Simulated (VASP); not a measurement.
# ZnIr (P-6m2) in VASP: a series of runs

ZnIr is run at these levels: PBEsol; tasks: relaxation of cell and atoms, single point.

Everything below comes from runs of VASP 6.6.1. Logs are shortened: lines on timing, memory, paths and dates and some standing lists are left out, and cuts for length are marked.

## Step 1: The cell of the first run

The structure is hexagonal, space group P-6m2 (No. 187). The conventional cell has a = 2.777 Å, b = 2.777 Å, c = 4.164 Å, α = 90.00°, β = 90.00°, γ = 120.00°. Within 3.5 Å of Zn (site symmetry -6m2) lie 6 Ir at 2.63 Å and 6 Zn at 2.78 Å. Ir (site symmetry -6m2) has 6 Zn at 2.63 Å and 6 Ir at 2.78 Å within 3.5 Å.

## Step 2: Relaxation of cell and atoms, PBEsol

The input, INCAR:

```
ALGO = Normal
EDIFF = 1E-6
EDIFFG = -0.005
ENCUT = 600
GGA = PS
IBRION = 2
ISIF = 3
ISMEAR = 0
LASPH = True
LCHARG = False
LREAL = False
LWAVE = False
NELM = 80
NSW = 100
PREC = Accurate
SIGMA = 0.1
```

The input, KPOINTS:

```
k-points
0
Gamma
  18 18 10
```

The input, POSCAR:

```
ZnIr
1.0
    2.7771790596      0.0000000000      0.0000000000
   -1.3885895298      2.4051076165      0.0000000000
    0.0000000000      0.0000000000      4.1638620700
Zn Ir
1 1
Direct
    0.6666666700      0.3333333300      0.5000000000
    0.0000000000      0.0000000000      0.0000000000
```

Potentials or basis: VASP PAW PBE potentials, release 64 (Zn, Ir).

Command:

```console
> cat potpaw_PBE.64/Zn/POTCAR potpaw_PBE.64/Ir/POTCAR > POTCAR
> mpirun -np 1 vasp_std > vasp.out
```

OUTCAR:

```text
EDIFF = 1E-6
   EDIFFG = -0.005
   ENCUT = 600
   GGA = PS
   IBRION = 2
   ISIF = 3
   ISMEAR = 0
   LASPH = True
   LREAL = False
   NELM = 80
   NSW = 100
   PREC = Accurate

 ion  position               nearest neighbor table
   1  0.667  0.333  0.500-   2 2.63   2 2.63   2 2.63   2 2.63   2 2.63   2 2.63
   2  0.000  0.000  0.000-   1 2.63   1 2.63   1 2.63   1 2.63   1 2.63   1 2.63

  LATTYP: Found a hexagonal cell.
 ALAT       =     2.7771790596
 C/A-ratio  =     1.4993135050

  Lattice vectors:

 A1 = (   2.7771790596,   0.0000000000,   0.0000000000)
 A2 = (  -1.3885895298,   2.4051076165,   0.0000000000)
 A3 = (   0.0000000000,   0.0000000000,   4.1638620700)

Analysis of symmetry for initial positions (statically):
=====================================================================
 Subroutine PRICEL returns:
 Original cell was already a primitive cell.

 Routine SETGRP: Setting up the symmetry group for a
 hexagonal supercell.

 Subroutine GETGRP returns: Found 12 space group operations
 (whereof 12 operations were pure point group operations)
 out of a pool of 24 trial point group operations.

The static configuration has the point symmetry D_3h.

Analysis of symmetry for dynamics (positions and initial velocities):
=====================================================================
 Subroutine PRICEL returns:
 Original cell was already a primitive cell.

 Routine SETGRP: Setting up the symmetry group for a
 hexagonal supercell.

 Subroutine GETGRP returns: Found 12 space group operations
 (whereof 12 operations were pure point group operations)
 out of a pool of 24 trial point group operations.

The dynamic configuration has the point symmetry D_3h.

 Subroutine INISYM returns: Found 12 space group operations
 (whereof 12 operations are pure point group operations),
 and found     1 'primitive' translations

----------------------------------------------------------------------------------------

                                     Primitive cell

  volume of cell :      27.8122

  direct lattice vectors                    reciprocal lattice vectors
     2.777179060  0.000000000  0.000000000     0.360077611  0.207890905  0.000000000
    -1.388589530  2.405107617  0.000000000     0.000000000  0.415781811  0.000000000
     0.000000000  0.000000000  4.163862070     0.000000000  0.000000000  0.240161654

  length of vectors
     2.777179060  2.777179060  4.163862070     0.415781811  0.415781811  0.240161654

  position of ions in fractional coordinates (direct lattice)
     0.666666670  0.333333330  0.500000000
     0.000000000  0.000000000  0.000000000

  ion indices of the primitive-cell ions
   primitive index   ion index
                 1           1
                 2           2

----------------------------------------------------------------------------------------

 KPOINTS: k-points

Automatic generation of k-mesh.
 Grid dimensions read from file:
 generate k-points for:   18   18   10

 Generating k-lattice:

  Cartesian coordinates                     Fractional coordinates (reciprocal lattice)
     0.020004312  0.011549495  0.000000000     0.055555556  0.000000000  0.000000000
     0.000000000  0.023098989  0.000000000     0.000000000  0.055555556  0.000000000
     0.000000000  0.000000000  0.024016165     0.000000000  0.000000000  0.100000000

  Length of vectors
     0.023098989  0.023098989  0.024016165

  Shift w.r.t. Gamma in fractional coordinates (k-lattice)
     0.000000000  0.000000000  0.000000000

 Subroutine IBZKPT returns following result:
 ===========================================

 Found    222 irreducible k-points:

 Following reciprocal coordinates:
            Coordinates               Weight
  0.000000  0.000000  0.000000      1.000000
  0.055556 -0.000000  0.000000      6.000000
  0.111111 -0.000000  0.000000      6.000000
  0.166667 -0.000000  0.000000      6.000000
  0.222222 -0.000000  0.000000      6.000000
  0.277778  0.000000  0.000000      6.000000
[... 16 lines left out ...]
  0.333333  0.111111  0.000000     12.000000
  0.388889  0.111111  0.000000     12.000000
 [... further k-points ...]
   k-points           NKPTS =    222   k-points in BZ     NKDIM =    222   number of bands    NBANDS=     14
   number of dos      NEDOS =    301   number of ions     NIONS =      2
   total plane-waves  NPLWV =  20736
   dimension x,y,z NGX =    24 NGY =   24 NGZ =   36
   dimension x,y,z NGXF=    48 NGYF=   48 NGZF=   72
   ions per type =               1   1
   NGX,Y,Z   is equivalent  to a cutoff of  14.37, 14.37, 14.37 a.u.
   NGXF,Y,Z  is equivalent  to a cutoff of  28.73, 28.73, 28.75 a.u.
 SYSTEM =  unknown system
   PREC   = accura    normal or accurate (medium, high low for compatibility)
   ISTART =      0    job   : 0-new  1-cont  2-samecut
   ICHARG =      2    charge: 1-file 2-atom 10-const
   ISPIN  =      1    spin polarized calculation?
   LNONCOLLINEAR =      F non collinear calculations
   LSORBIT =      F    spin-orbit coupling
   LASPH  =      T    aspherical Exc in radial PAW
   ENCUT  =  600.0 eV  44.10 Ry    6.64 a.u.   5.55  5.55  8.32*2*pi/ulx,y,z
   NELM   =     80;   NELMIN=  2; NELMDL= -5     # of ELM steps
   EDIFF  = 0.1E-05   stopping-criterion for ELM
   LREAL  =      F    real-space projection
   EDIFFG = -.5E-02   stopping-criterion for IOM
   NSW    =    100    number of steps for IOM
   IBRION =      2    ionic relax: 0-MD 1-quasi-New 2-CG
   NFREE  =      1    steps in history (QN), initial steepest desc. (CG)
   ISIF   =      3    stress and relaxation
   ISYM   =      2    0-nonsym 1-usesym 2-fastsym
   POTIM  = 0.5000    time-step for ionic-motion
   TEBEG  =    0.0;   TEEND  =   0.0 temperature during run
   PSTRESS=    0.0 pullay stress
   NELECT =      21.0000    total number of electrons
   NUPDOWN=      -1.0000    fix difference up-down
   EMIN   =  10.00;   EMAX   =-10.00  energy-range for DOS
   EFERMI =   0.00;   METHOD = LEGACY
   ISMEAR =     0;   SIGMA  =   0.10  broadening in eV -4-tet -1-fermi 0-gaus
   EFERMI_NEDOS =   21; number of points for ismear=-14 and -15
   IALGO  =     38    algorithm
   IMIX   =      4    mixing-type and parameters
     AMIX     =   0.40;   BMIX     =  1.00
     AMIX_MAG =   1.60;   BMIX_MAG =  1.00
  volume/ion in A,a.u.               =      13.91        93.84
  Fermi-wavevector in a.u.,A,eV,Ry     =   1.490744  2.817097 30.236460  2.222317
  Thomas-Fermi vector in A             =   2.603487
   LORBIT       =      0    0 simple, 1 ext, 2 COOP (PROOUT), +10 PAW based schemes
   GGA     = PS    functional components
   LHFCALC =     F    Hartree Fock is set to
   AEXX    =    0.0000 exact exchange contribution
   IVDW    =     0    specifies the selected vdW correction
   LEPSILON=     F    determine dielectric tensor
   LRPA    =     F    only Hartree local field effects (RPA)
 conjugate gradient relaxation of ions
 non-spin polarized calculation
 Gauss-broadening in eV      SIGMA  =   0.10
  energy-cutoff  :      600.00
  volume of cell :       27.81
 maximum number of plane-waves:       956
 NGX is ok and might be reduce to    24
   NGX = 11   NGY = 11   NGZ = 17

--------------------------------------- Ionic step        1  -------------------------------------------

 number of electron      21.0000004 magnetization

 Free energy of the ion-electron system (eV)
  ---------------------------------------------------
  ext. energy  EPLUGINS =         0.00000000
  ---------------------------------------------------
  free energy    TOTEN  =       -11.73821231 eV

  energy without entropy =      -11.73138720  energy(sigma->0) =      -11.73479976

------------------------ aborting loop because EDIFF is reached ----------------------------------------

  FORCE on cell =-STRESS in cart. coord.  units (eV):
  Direction    XX          YY          ZZ          XY          YZ          ZX
  --------------------------------------------------------------------------------------
  -------------------------------------------------------------------------------------
  Total       -0.6173285     -0.6173285     -0.4395858      0.0000000      0.0000000      0.0000000
  in kB      -35.5624914    -35.5624914    -25.3232555      0.0000000      0.0000000      0.0000000
  external PRESSURE =     -32.1494128 kB  Pullay stress =       0.0000000 kB

 VOLUME and BASIS-vectors are now :
 -----------------------------------------------------------------------------
  energy-cutoff  :      600.00
  volume of cell :       27.81
      direct lattice vectors                 reciprocal lattice vectors
     2.777179060  0.000000000  0.000000000     0.360077611  0.207890905  0.000000000
    -1.388589530  2.405107617  0.000000000     0.000000000  0.415781811  0.000000000
     0.000000000  0.000000000  4.163862070     0.000000000  0.000000000  0.240161654
[... 145 lines left out ...]
 POSITION                                       TOTAL-FORCE (eV/Angst)
 -----------------------------------------------------------------------------------
      1.38070      0.79715      2.07899        -0.000000      0.000000      0.000000
      2.76141      0.00000      4.15797         0.000000     -0.000000      0.000000
 -----------------------------------------------------------------------------------
    total drift:                               -0.000002      0.000001      0.000000

  FREE ENERGIE OF THE ION-ELECTRON SYSTEM (eV)
  ---------------------------------------------------
  free  energy   TOTEN  =       -11.7419276277 eV

  energy  without entropy=      -11.7349765318  energy(sigma->0) =      -11.73845208

--------------------------------------- Ionic step        6  -------------------------------------------

 number of electron      21.0000010 magnetization

 Free energy of the ion-electron system (eV)
  ---------------------------------------------------
  ext. energy  EPLUGINS =         0.00000000
  ---------------------------------------------------
  free energy    TOTEN  =       -11.74193698 eV

  energy without entropy =      -11.73494337  energy(sigma->0) =      -11.73844017

 E-fermi :   6.4506     XC(G=0): -13.2824

 val. band max:        6.4400340162   @ k =   0.2778   0.0556   0.2000
 cond. band min:       6.4571563881   @ k =   0.1111  -0.0000   0.3000
 fundamental gap:      0.0171223719
 Fermi energy:         6.4506380289

 k-point     1 :       0.0000    0.0000    0.0000
  band No.  band energies     occupation
      1      -4.1981      2.00000
      2      -1.4657      2.00000
      3      -0.6539      2.00000
      4      -0.6539      2.00000
      5      -0.3014      2.00000
      6      -0.3014      2.00000
      7       1.4308      2.00000
      8       3.7733      2.00000
      9       3.7733      2.00000
     10       5.6670      2.00000
     11       6.4259      1.27316
     12       6.4259      1.27316
     13      11.9967      0.00000
     14      21.4838      0.00000

 k-point     2 :       0.0556   -0.0000    0.0000
  band No.  band energies     occupation
      1      -4.0989      2.00000
      2      -1.4286      2.00000
      3      -0.6676      2.00000
      4      -0.6352      2.00000
      5      -0.3222      2.00000
      6      -0.3086      2.00000
      7       1.4944      2.00000
      8       3.7020      2.00000
      9       3.8666      2.00000
     10       5.1374      2.00000
[... 362 lines left out ...]
 k-point    24 :       0.3889    0.1111    0.0000
  band No.  band energies     occupation
      1      -1.3332      2.00000
      2      -1.0564      2.00000
      3      -0.9438      2.00000
      4      -0.5653      2.00000
      5      -0.2231      2.00000
      6       0.9907      2.00000
      7       2.3008      2.00000
      8       2.5644      2.00000
      9       4.4509      2.00000
     10       5.4756      2.00000
     11       7.8007      0.00000
     12      10.2414      0.00000
     13      13.6907      0.00000
     14      14.0871      0.00000

 [... further k-points ...]

------------------------ aborting loop because EDIFF is reached ----------------------------------------

  FORCE on cell =-STRESS in cart. coord.  units (eV):
  Direction    XX          YY          ZZ          XY          YZ          ZX
  --------------------------------------------------------------------------------------
  -------------------------------------------------------------------------------------
  Total       -0.0076116     -0.0076116     -0.0057111      0.0000000      0.0000000      0.0000000
  in kB       -0.4441260     -0.4441260     -0.3332354      0.0000000      0.0000000      0.0000000
  external PRESSURE =      -0.4071625 kB  Pullay stress =       0.0000000 kB

 VOLUME and BASIS-vectors are now :
 -----------------------------------------------------------------------------
  energy-cutoff  :      600.00
  volume of cell :       27.46
      direct lattice vectors                 reciprocal lattice vectors
     2.760661192  0.000000000  0.000000000     0.362232063  0.209134779  0.000000000
    -1.380330596  2.390802723  0.000000000    -0.000000000  0.418269559 -0.000000000
    -0.000000000  0.000000000  4.160308069     0.000000000 -0.000000000  0.240366815

 POSITION                                       TOTAL-FORCE (eV/Angst)
 -----------------------------------------------------------------------------------
      1.38033      0.79693      2.08015         0.000000      0.000000      0.000000
     -0.00000      0.00000      0.00000        -0.000000     -0.000000      0.000000
 -----------------------------------------------------------------------------------
    total drift:                               -0.000002      0.000001      0.000000

  FREE ENERGIE OF THE ION-ELECTRON SYSTEM (eV)
  ---------------------------------------------------
  free  energy   TOTEN  =       -11.7419369769 eV

  energy  without entropy=      -11.7349433711  energy(sigma->0) =      -11.73844017

 reached required accuracy - stopping structural energy minimisation
```

Wall time 2 min (1 thread of Intel Xeon 6975P-C (Granite Rapids), shared host); peak memory 0.28 GiB.

What came out:

```
Free energy                           : -11.7419 eV
Relaxed volume                        : 13.73 Å³/atom
Relaxed cell                          : a = 2.761 Å, b = 2.761 Å, c = 4.160 Å, α = 90.00°, β = 90.00°, γ = 120.00°
Space group after relaxing (to 0.1 Å) : P-6m2 (No. 187)
Energy gained by relaxing             : 1.9 meV/atom
Ionic steps                           : 6
Pressure after relaxing               : 0.0 GPa
Band gap on the k mesh                : zero (an odd number of electrons rules out a gap without spin polarisation)
```

Step by step:
```csv
step,energy change (eV),largest force (eV/Å),pressure (GPa),volume (Å³)
1,0.0000,0.0000,-3.21,27.81
2,0.0124,0.0000,7.11,26.70
3,-0.0035,0.0000,0.11,27.45
4,-0.0035,0.0000,-0.07,27.46
5,-0.0037,0.0000,-0.08,27.46
6,-0.0037,0.0000,-0.04,27.46
```

Final structure:
```
CELL_PARAMETERS angstrom
2.76066 0.00000 0.00000
-1.38033 2.39080 0.00000
0.00000 0.00000 4.16031
ATOMIC_POSITIONS crystal
Zn 0.66667 0.33333 0.50000
Ir 0.00000 0.00000 0.00000
```

Caveat: the PAW data sets were made with another functional, which shifts forces and pressure a little; spin-orbit coupling is left out, which moves the levels of the heavy elements.

(Part 1 of 2 ends here.)
